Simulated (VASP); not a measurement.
Here is a VASP 6.6.1 calculation.

INCAR

```
ALGO     = Normal         # electronic algorithm
EDIFF    = 1E-6           # SCF threshold, eV
ENCUT    = 520            # plane-wave cutoff, eV
GGA      = PS             # functional
ISIF     = 2              # what is computed and relaxed
ISMEAR   = -1             # smearing method
LASPH    = True           # aspherical terms in the spheres
LCHARG   = True           # write CHGCAR
LELF     = True           # ELF
LREAL    = False          # projectors in reciprocal space
LVHAR    = True         
LWAVE    = False          # write WAVECAR
NBANDS   = 20             # bands
NELM     = 100            # most SCF steps
PREC     = Accurate       # precision mode
SIGMA    = 0.1            # smearing width, eV
```

The input KPOINTS:

```
k-points
0
Gamma
  4 4 4
```

Contents of POSCAR:

```
YMg5
1.0
    5.7325030000      0.0000000000      0.0000000000
   -2.8662520000      4.9644930000      0.0000000000
    0.0000000000      0.0000000000      5.1511950000
Y Mg
1 5
Direct
    0.0000000000      0.0000000000      0.5000000000
    0.0000000000      0.6383360000      0.0000000000
    0.6383360000      0.0000000000      0.0000000000
    0.3616640000      0.3616640000      0.0000000000
    0.6666666667      0.3333333333      0.5000000000
    0.3333333333      0.6666666667      0.5000000000
```

Potentials or basis: VASP PAW PBE potentials, release 64 (Y_sv, Mg).

Command:

```console
$ cat potpaw_PBE.64/Y_sv/POTCAR potpaw_PBE.64/Mg/POTCAR > POTCAR
$ mpirun -np 1 vasp_std > vasp.out
```

(1) What does it give for the largest force?

(2) Estimate the pressure.

Answers

(1) 0.003 eV/Å.

(2) -0.8 GPa.

Caveat: the PAW data sets were made with another functional, which shifts forces and pressure a little.

The PBEsol single point behind this (6 atoms in its input) took 45 s on one MPI rank of Intel Xeon Platinum 8259CL (Skylake/Cascade Lake). The host was shared, so the time is rough.
